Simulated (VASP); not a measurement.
# How PAW data sets and precision settings change a VASP run on CoPtO2, part 2 of 3

A convergence test on CoPtO2: the PAW data sets and precision settings. The atoms are off their equilibrium sites, so that forces can be compared too. The series runs use r2SCAN. The atoms of the start are displaced at random from the sites of a R-3m cell.

VASP 6.6.1, plane waves and PAW; the level of theory is named at each step.

Still holding for the runs below: The k-mesh is coarse for a metal. Oxides and halides of Co are often magnetic insulators, and a metal at this level, without U or exact exchange, may be an artefact.

So far. Step 3 (PAW data sets: recommended 54: Co Pt O): With 31 valence electrons the pressure is 2.28 GPa, +0.00 GPa from the first of the series, after 21 cycles in 4.5 min. Step 4 (PAW data sets: semicore 64: Co sv Pt pv O): With 45 valence electrons the pressure is -0.03 GPa, -2.31 GPa from the first of the series, after 22 cycles in 6.6 min.

### Step 5. PAW data sets: GW 64: Co sv GW Pt sv GW O GW

This step: r2SCAN, spin-polarised from a ferromagnetic start (one magnetic atom a cell); plane waves and PAW (Co_sv_GW, Pt_sv_GW, O_GW) (VASP 6.6.1).

INCAR

```
SYSTEM = CoPtO2
PREC = Accurate
ENCUT = 540
EDIFF = 1E-06
NELM = 100
ISMEAR = -1
SIGMA = 0.05
LREAL = .FALSE.
ALGO = Normal
METAGGA = R2SCAN
LASPH = .TRUE.
NBANDS = 33
ISPIN = 2
MAGMOM = 2 0 0 0
LMAXMIX = 4
LORBIT = 11
LWAVE = .FALSE.
LCHARG = .FALSE.
KPAR = 4
ISIF = 2
```

POSCAR

```
CoPtO2
1.0
    1.4122699173      2.4461232507      0.0000000000
   -1.4122699173      2.4461232507      0.0000000000
    0.0000000000     -1.6307488338      5.9393891094
Co Pt O
1 1 2
Direct
    0.4968770000      0.4915190000      0.5063360000
   -0.0017890000     -0.0034570000      0.0112360000
    0.8800190000      0.8864410000      0.6593250000
    0.0967780000      0.1155230000      0.3336470000
```

KPOINTS

```
Automatic mesh
0
Gamma
8 8 4
0 0 0
```

The projector-augmented-wave data sets are Co_sv_GW, Pt_sv_GW and O_GW (PBE family, release 64).

Command:

```
$ mpirun -np 4 vasp_std
```

The program printed:

```text
[... set-up lines as in an earlier step ...]
 entering main loop
       N       E                     dE             d eps       ncg     rms          rms(c)
DAV:   1     0.524465247549E+03    0.52447E+03   -0.30413E+04 30607   0.342E+03
DAV:   2    -0.696414867790E+02   -0.59411E+03   -0.56124E+03 26522   0.106E+03
DAV:   3    -0.110535353566E+03   -0.40894E+02   -0.39001E+02 29248   0.348E+02
DAV:   4    -0.112460652320E+03   -0.19253E+01   -0.18758E+01 27329   0.850E+01
[...]
DAV:  19    -0.819966313685E+02   -0.19266E-05   -0.21898E-05 30545   0.195E-01    0.351E-02
DAV:  20    -0.819966273528E+02    0.40157E-05   -0.95534E-06 26184   0.112E-01    0.260E-02
DAV:  21    -0.819966279886E+02   -0.63586E-06   -0.21498E-06 16813   0.311E-02
   1 F= -.81996628E+02 E0= -.81992280E+02  d E =-.869530E-02  mag=    -0.0004
```

It took 5.9 min on 4 MPI ranks of Intel Xeon Platinum 8488C (Sapphire Rapids), shared host; peak memory 1.8 GiB.

Parts of OUTCAR (step 5):

```text
  Total       -0.6460295     -0.8478866      0.2892483      0.0663730     -0.1462916     -0.1463261
  in kB      -25.2229053    -33.1040038     11.2931101      2.5913972     -5.7116577     -5.7130056
  external PRESSURE =     -15.6779330 kB  Pullay stress =       0.0000000 kB

 POSITION                                       TOTAL-FORCE (eV/Angst)
 -----------------------------------------------------------------------------------
      0.00757      1.59203      3.00733        -0.723915      0.552108     -1.562972
      0.00236      4.86109      0.06673        -0.187789      0.110280     -2.123934
     -0.00907      3.24579      3.91599         0.384950     -0.450227      1.647403
     -0.02647     -0.02478      1.98166         0.526754     -0.212162      2.039503
 -----------------------------------------------------------------------------------
    total drift:                                0.004039      0.000379     -0.013718

  FREE ENERGIE OF THE ION-ELECTRON SYSTEM (eV)
  ---------------------------------------------------
  free  energy   TOTEN  =       -81.9966279886 eV

  energy  without entropy=      -81.9879326876  energy(sigma->0) =      -81.99228034

 magnetization (x)
# of ion       s       p       d       f       tot
--------------------------------------------------
    1       -0.000  -0.000  -0.000  -0.000  -0.000
    2       -0.000   0.000  -0.000   0.000  -0.000
    3        0.000  -0.000   0.000   0.000  -0.000
    4        0.000  -0.000   0.000   0.000  -0.000
--------------------------------------------------
tot         -0.000  -0.000  -0.000   0.000  -0.000

[... 3 further parts left out ...]
[key lines of the parts left out:]
E-fermi :   7.6935
```

With 47 valence electrons the pressure is -1.57 GPa, -3.84 GPa from the first of the series, after 21 cycles in 5.9 min.

### Step 6. PAW data sets: hard 64: Co Pt O h

This step: r2SCAN, spin-polarised from a ferromagnetic start (one magnetic atom a cell); plane waves and PAW (Co, Pt, O_h) (VASP 6.6.1).

Changes to INCAR since step 5:

```diff
@@ -2,3 +2,3 @@
 PREC = Accurate
-ENCUT = 540
+ENCUT = 1000
 EDIFF = 1E-06
@@ -11,3 +11,3 @@
 LASPH = .TRUE.
-NBANDS = 33
+NBANDS = 25
 ISPIN = 2
```

POSCAR is that of step 5.

KPOINTS is that of step 5.

PAW data sets: Co, Pt and O_h (PBE family, release 64).

Command:

```
$ mpirun -np 4 vasp_std
```

The program printed:

```text
[... set-up lines as in an earlier step ...]
 entering main loop
       N       E                     dE             d eps       ncg     rms          rms(c)
DAV:   1     0.312476378253E+03    0.31248E+03   -0.22908E+04 13216   0.233E+03
DAV:   2    -0.423993835410E+02   -0.35488E+03   -0.31404E+03 14436   0.479E+02
DAV:   3    -0.931410748821E+02   -0.50742E+02   -0.47717E+02 16113   0.169E+02
DAV:   4    -0.949349637869E+02   -0.17939E+01   -0.17820E+01 15809   0.340E+01
[...]
DAV:  18    -0.808095029038E+02    0.94547E-05   -0.14886E-05 20243   0.845E-02    0.434E-02
DAV:  19    -0.808094972963E+02    0.56075E-05   -0.98254E-06 19551   0.607E-02    0.215E-02
DAV:  20    -0.808094969676E+02    0.32873E-06   -0.35857E-06 16227   0.190E-02
   1 F= -.80809497E+02 E0= -.80805171E+02  d E =-.865146E-02  mag=     0.0002
```

The job ended after 10 min (4 MPI ranks; peak memory 2.9 GiB; 40 min of CPU time).

From OUTCAR (step 6):

```text
  Total        0.2672850      0.0565724      1.4859552      0.0646759     -0.1475227     -0.1514382
  in kB       10.4355977      2.2087540     58.0160931      2.5251398     -5.7597233     -5.9125961
  external PRESSURE =      23.5534816 kB  Pullay stress =       0.0000000 kB

 POSITION                                       TOTAL-FORCE (eV/Angst)
 -----------------------------------------------------------------------------------
      0.00757      1.59203      3.00733        -0.728555      0.553592     -1.548151
      0.00236      4.86109      0.06673        -0.183830      0.108993     -2.178543
     -0.00907      3.24579      3.91599         0.386804     -0.451568      1.681316
     -0.02647     -0.02478      1.98166         0.525580     -0.211017      2.045378
 -----------------------------------------------------------------------------------
    total drift:                                0.000687      0.000187     -0.000478

  FREE ENERGIE OF THE ION-ELECTRON SYSTEM (eV)
  ---------------------------------------------------
  free  energy   TOTEN  =       -80.8094969676 eV

  energy  without entropy=      -80.8008455087  energy(sigma->0) =      -80.80517124

 magnetization (x)
# of ion       s       p       d       tot
------------------------------------------
    1       -0.000  -0.000  -0.001  -0.001
    2        0.000   0.000   0.000   0.000
    3        0.000   0.000   0.000   0.000
    4        0.000   0.000   0.000   0.000
--------------------------------------------------
tot         -0.000   0.000  -0.000   0.000

[... 1 part as in an earlier step ...]

[... 2 further parts left out ...]
[key lines of the parts left out:]
E-fermi :   8.6580
```

With 31 valence electrons the pressure is 2.36 GPa, +0.08 GPa from the first of the series, after 20 cycles in 10 min.

### Step 7. PAW data sets: soft 64: Co Pt O s

This step: r2SCAN, spin-polarised from a ferromagnetic start (one magnetic atom a cell); plane waves and PAW (Co, Pt, O_s) (VASP 6.6.1).

Changes to INCAR since step 6:

```diff
@@ -2,3 +2,3 @@
 PREC = Accurate
-ENCUT = 1000
+ENCUT = 400
 EDIFF = 1E-06
```

POSCAR is that of step 6.

KPOINTS is that of step 6.

PAW data sets: Co, Pt and O_s (PBE family, release 64).

Command:

```
$ mpirun -np 4 vasp_std
```

The program printed:

```text
[... set-up lines as in an earlier step ...]
 entering main loop
       N       E                     dE             d eps       ncg     rms          rms(c)
DAV:   1     0.148113807586E+03    0.14811E+03   -0.12955E+04 13544   0.115E+03
DAV:   2    -0.813564298414E+02   -0.22947E+03   -0.21079E+03 13649   0.329E+02
DAV:   3    -0.924412430820E+02   -0.11085E+02   -0.10749E+02 15730   0.810E+01
DAV:   4    -0.925835979402E+02   -0.14235E+00   -0.14223E+00 15170   0.901E+00
[...]
DAV:  20    -0.808097101206E+02    0.38087E-05   -0.30143E-06 13948   0.332E-02    0.203E-02
DAV:  21    -0.808097084830E+02    0.16376E-05   -0.16420E-06 12365   0.198E-02    0.115E-02
DAV:  22    -0.808097081711E+02    0.31195E-06   -0.70578E-07  9901   0.110E-02
   1 F= -.80809708E+02 E0= -.80805383E+02  d E =-.865018E-02  mag=    -0.0000
```

It took 2.6 min on 4 MPI ranks; peak memory 1 GiB; 10 min of CPU time.

From OUTCAR (step 7):

```text
  Total        0.1122693     -0.0994657      1.1895595      0.0648318     -0.1471789     -0.1514135
  in kB        4.3833255     -3.8834362     46.4439274      2.5312255     -5.7463000     -5.9116333
  external PRESSURE =      15.6479389 kB  Pullay stress =       0.0000000 kB

 POSITION                                       TOTAL-FORCE (eV/Angst)
 -----------------------------------------------------------------------------------
      0.00757      1.59203      3.00733        -0.733306      0.553386     -1.553864
      0.00236      4.86109      0.06673        -0.184733      0.111585     -2.221305
     -0.00907      3.24579      3.91599         0.389087     -0.454051      1.698907
     -0.02647     -0.02478      1.98166         0.528952     -0.210920      2.076262
 -----------------------------------------------------------------------------------
    total drift:                                0.004951     -0.010830      0.007535

  FREE ENERGIE OF THE ION-ELECTRON SYSTEM (eV)
  ---------------------------------------------------
  free  energy   TOTEN  =       -80.8097081711 eV

  energy  without entropy=      -80.8010579881  energy(sigma->0) =      -80.80538308

 magnetization (x)
# of ion       s       p       d       tot
------------------------------------------
    1       -0.000  -0.000  -0.000  -0.000
    2        0.000   0.000   0.000   0.000
    3        0.000   0.000   0.000   0.000
    4        0.000   0.000   0.000   0.000
--------------------------------------------------
tot         -0.000   0.000  -0.000   0.000

[... 1 part as in an earlier step ...]

[... 2 further parts left out ...]
[key lines of the parts left out:]
E-fermi :   8.5560
```

With 31 valence electrons the pressure is 1.56 GPa, -0.71 GPa from the first of the series, after 22 cycles in 2.6 min.

### Step 8. The PAW data sets series as a table

This step: convergence of r2SCAN results with the datasets; plane waves and PAW (VASP 6.6.1).

Derived from the runs above.

Differences are taken from the run with minimal 64: Co Pt O. Results of the series, by row:

| setting | status | pressure (GPa) | largest force difference (meV/Å) | moment (μB) | SCF cycles | wall time (s) |
| --- | --- | --- | --- | --- | --- | --- |
| minimal 64: Co Pt O, 520 eV | converged | 2.277 | 0 | 0 | 21 | 247.1 |
| recommended 54: Co Pt O, 520 eV | converged | 2.277 | 0 | 0 | 21 | 268.1 |
| semicore 64: Co_sv Pt_pv O, 520 eV | converged | -0.0314 | 81.68 | 0 | 22 | 395.1 |
| gw 64: Co_sv_GW Pt_sv_GW O_GW, 540 eV | converged | -1.568 | 79.6 | -4.00e-4 | 21 | 352.1 |
| hard 64: Co Pt O_h, 1000 eV | converged | 2.355 | 24.99 | 2.00e-4 | 20 | 601.1 |
| soft 64: Co Pt O_s, 400 eV | converged | 1.565 | 20.06 | 0 | 22 | 155 |

### Step 9. Precision settings: PREC = Low

This step: r2SCAN, spin-polarised from a ferromagnetic start (one magnetic atom a cell); plane waves and PAW (Co, Pt, O) (VASP 6.6.1).

PREC sets the FFT grids, and LREAL, ADDGRID and LASPH trade speed for accuracy.

Changes to INCAR since step 7:

```diff
@@ -1,4 +1,4 @@
 SYSTEM = CoPtO2
-PREC = Accurate
-ENCUT = 400
+PREC = Low
+ENCUT = 520
 EDIFF = 1E-06
```

POSCAR is that of step 7.

KPOINTS is that of step 7.

Potentials, in the order of the species: Co, Pt and O (PBE family, release 64).

Command:

```
$ mpirun -np 4 vasp_std
```

The program printed:

```text
[... set-up lines as in an earlier step ...]
 entering main loop
       N       E                     dE             d eps       ncg     rms          rms(c)
DAV:   1     0.184409903252E+03    0.18441E+03   -0.15353E+04 13376   0.141E+03
DAV:   2    -0.749212828288E+02   -0.25933E+03   -0.23286E+03 13952   0.342E+02
DAV:   3    -0.940480240103E+02   -0.19127E+02   -0.18426E+02 16005   0.103E+02
DAV:   4    -0.943419099051E+02   -0.29389E+00   -0.29328E+00 15374   0.128E+01
DAV:   5    -0.943483786791E+02   -0.64688E-02   -0.64681E-02 17185   0.191E+00    0.339E+01
DAV:   6    -0.925998071057E+02    0.17486E+01   -0.10740E+02 15560   0.126E+02    0.579E+01
DAV:   7    -0.803910404466E+02    0.12209E+02   -0.25453E+01 17663   0.958E+01    0.171E+01
DAV:   8    -0.803754098023E+02    0.15631E-01   -0.52749E+00 19173   0.350E+01    0.102E+01
DAV:   9    -0.805638871822E+02   -0.18848E+00   -0.16895E+00 19306   0.161E+01    0.685E+00
DAV:  10    -0.807391820678E+02   -0.17529E+00   -0.48779E-01 17732   0.127E+01    0.344E+00
DAV:  11    -0.808000620002E+02   -0.60880E-01   -0.10861E-01 18879   0.315E+00    0.171E+00
DAV:  12    -0.808074340965E+02   -0.73721E-02   -0.27064E-02 16170   0.178E+00    0.997E-01
DAV:  13    -0.808027069197E+02    0.47272E-02   -0.74439E-03 18993   0.174E+00    0.648E-01
DAV:  14    -0.808005674207E+02    0.21395E-02   -0.29918E-03 20302   0.101E+00    0.378E-01
DAV:  15    -0.807996943458E+02    0.87307E-03   -0.90976E-04 19552   0.492E-01    0.202E-01
DAV:  16    -0.807994900275E+02    0.20432E-03   -0.36106E-04 19217   0.273E-01    0.128E-01
DAV:  17    -0.807995148101E+02   -0.24783E-04   -0.57131E-05 18706   0.105E-01    0.852E-02
DAV:  18    -0.807994917017E+02    0.23108E-04   -0.18884E-05 19468   0.989E-02    0.544E-02
DAV:  19    -0.807994784346E+02    0.13267E-04   -0.17214E-05 19562   0.803E-02    0.269E-02
DAV:  20    -0.807994769125E+02    0.15221E-05   -0.52241E-06 17500   0.240E-02    0.178E-02
DAV:  21    -0.807994761091E+02    0.80343E-06   -0.25133E-06 12386   0.364E-02
   1 F= -.80799476E+02 E0= -.80795151E+02  d E =-.864971E-02  mag=     0.0000
```

Run time: 94 s. Hardware: 4 MPI ranks; peak memory 1.1 GiB; 6.2 min of CPU time.

From OUTCAR (step 9):

```text
   NELECT =      31.0000    total number of electrons

 E-fermi :   8.2857

 spin component 1
 k-point     1 :       0.0000    0.0000    0.0000
  band No.  band energies     occupation
    ...
     12       6.0906      1.00000
     13       6.2026      1.00000
     14       6.5616      1.00000
     15       6.8526      1.00000
     16       6.9276      1.00000
     17      10.5725      0.00000
     18      10.6339      0.00000
     19      11.5669      0.00000
     20      14.7194      0.00000
     21      18.1336      0.00000
    ...

 k-point     2 :       0.1250   -0.0000    0.0000
  band No.  band energies     occupation
    ...
     12       6.0749      1.00000
     13       6.2531      1.00000
     14       6.5811      1.00000
     15       6.7303      1.00000
     16       7.1069      1.00000
     17      10.2902      0.00000
     18      10.4465      0.00000
     19      11.8164      0.00000
     20      15.5957      0.00000
     21      18.6162      0.00000
    ...

  Total        0.1976141      0.0379404      1.4486480      0.0618701     -0.1563757     -0.1518333
  in kB        7.7154407      1.4813068     56.5595081      2.4155914     -6.1053692     -5.9280221
  external PRESSURE =      21.9187519 kB  Pullay stress =       0.0000000 kB

 POSITION                                       TOTAL-FORCE (eV/Angst)
 -----------------------------------------------------------------------------------
      0.00757      1.59203      3.00733        -0.724438      0.557082     -1.600551
      0.00236      4.86109      0.06673        -0.186807      0.098136     -2.194152
     -0.00907      3.24579      3.91599         0.378983     -0.434039      1.728616
     -0.02647     -0.02478      1.98166         0.532262     -0.221178      2.066086
 -----------------------------------------------------------------------------------
    total drift:                                0.012740      0.048833     -0.166427

  FREE ENERGIE OF THE ION-ELECTRON SYSTEM (eV)
  ---------------------------------------------------
  free  energy   TOTEN  =       -80.7994761091 eV

  energy  without entropy=      -80.7908263963  energy(sigma->0) =      -80.79515125

[... 8 parts as in an earlier step ...]

[... 15 further parts left out ...]
```

This step gave:

```
SCF cycles              : 21
free energy (TOTEN)     : -80.7995 eV
energy at zero smearing : -80.7952 eV
Fermi energy            : 8.286 eV
pressure                : 2.192 GPa
```

The series starts at -20.1988 eV an atom and 2.19 GPa, after 21 cycles in 94 s.

### Step 10. Precision settings: PREC = Medium

Changes to INCAR since step 9:

```diff
@@ -1,3 +1,3 @@
 SYSTEM = CoPtO2
-PREC = Low
+PREC = Medium
 ENCUT = 520
```

POSCAR is that of step 9.

KPOINTS is that of step 9.

Command:

```
$ mpirun -np 4 vasp_std
```

The program printed:

```text
[... set-up lines as in an earlier step ...]
 entering main loop
       N       E                     dE             d eps       ncg     rms          rms(c)
DAV:   1     0.184416092353E+03    0.18442E+03   -0.15353E+04 13376   0.141E+03
DAV:   2    -0.749154846388E+02   -0.25933E+03   -0.23286E+03 13952   0.342E+02
DAV:   3    -0.940422536570E+02   -0.19127E+02   -0.18426E+02 16005   0.103E+02
DAV:   4    -0.943361405298E+02   -0.29389E+00   -0.29328E+00 15374   0.128E+01
[...]
DAV:  19    -0.807938097169E+02    0.12649E-04   -0.17183E-05 19537   0.803E-02    0.269E-02
DAV:  20    -0.807938082934E+02    0.14236E-05   -0.52121E-06 17468   0.240E-02    0.178E-02
DAV:  21    -0.807938077641E+02    0.52921E-06   -0.24446E-06 12281   0.361E-02
   1 F= -.80793808E+02 E0= -.80789482E+02  d E =-.865085E-02  mag=     0.0000
```

Wall time 90 s (4 MPI ranks); peak memory 1.2 GiB.

From OUTCAR (step 10):

```text
  Total        0.2442821      0.0276391      1.4647474      0.0586811     -0.1488499     -0.1551271
  in kB        9.5374952      1.0791105     57.1880784      2.2910838     -5.8115421     -6.0566231
  external PRESSURE =      22.6015614 kB  Pullay stress =       0.0000000 kB

 POSITION                                       TOTAL-FORCE (eV/Angst)
 -----------------------------------------------------------------------------------
      0.00757      1.59203      3.00733        -0.729375      0.568875     -1.539475
      0.00236      4.86109      0.06673        -0.183761      0.102636     -2.205035
     -0.00907      3.24579      3.91599         0.387518     -0.455485      1.693328
     -0.02647     -0.02478      1.98166         0.525618     -0.216027      2.051182
 -----------------------------------------------------------------------------------
    total drift:                               -0.000234      0.027125     -0.042635

  FREE ENERGIE OF THE ION-ELECTRON SYSTEM (eV)
  ---------------------------------------------------
  free  energy   TOTEN  =       -80.7938077641 eV

  energy  without entropy=      -80.7851569129  energy(sigma->0) =      -80.78948234

[... 3 parts as in an earlier step ...]

[... 1 further part left out ...]
[key lines of the parts left out:]
E-fermi :   8.2851
```

Against the first of the series the energy moves by +1.42 meV an atom and the pressure by +0.07 GPa, after 21 cycles in 90 s.

[end of part 2 of 3]

[Lines on the potential files, build, host, timing and source positions are cut from VASP's logs without a mark.]

[Logs are printed without paths, hosts, clocks, repeated set-up lines and the standing remarks that a program may print on its own settings, such as how far it seeks lower states.]

[Hosts, paths, dates, database ids (printed as entryN), source tags and the programs' standing remarks are cut or masked in the printed files.]

[A measured line is paired with the nearest computed mode of its activity, which favours agreement.]

[In band tables of VASP the shares of atoms and orbitals are scaled to a sum of 1 inside the atoms' spheres.]
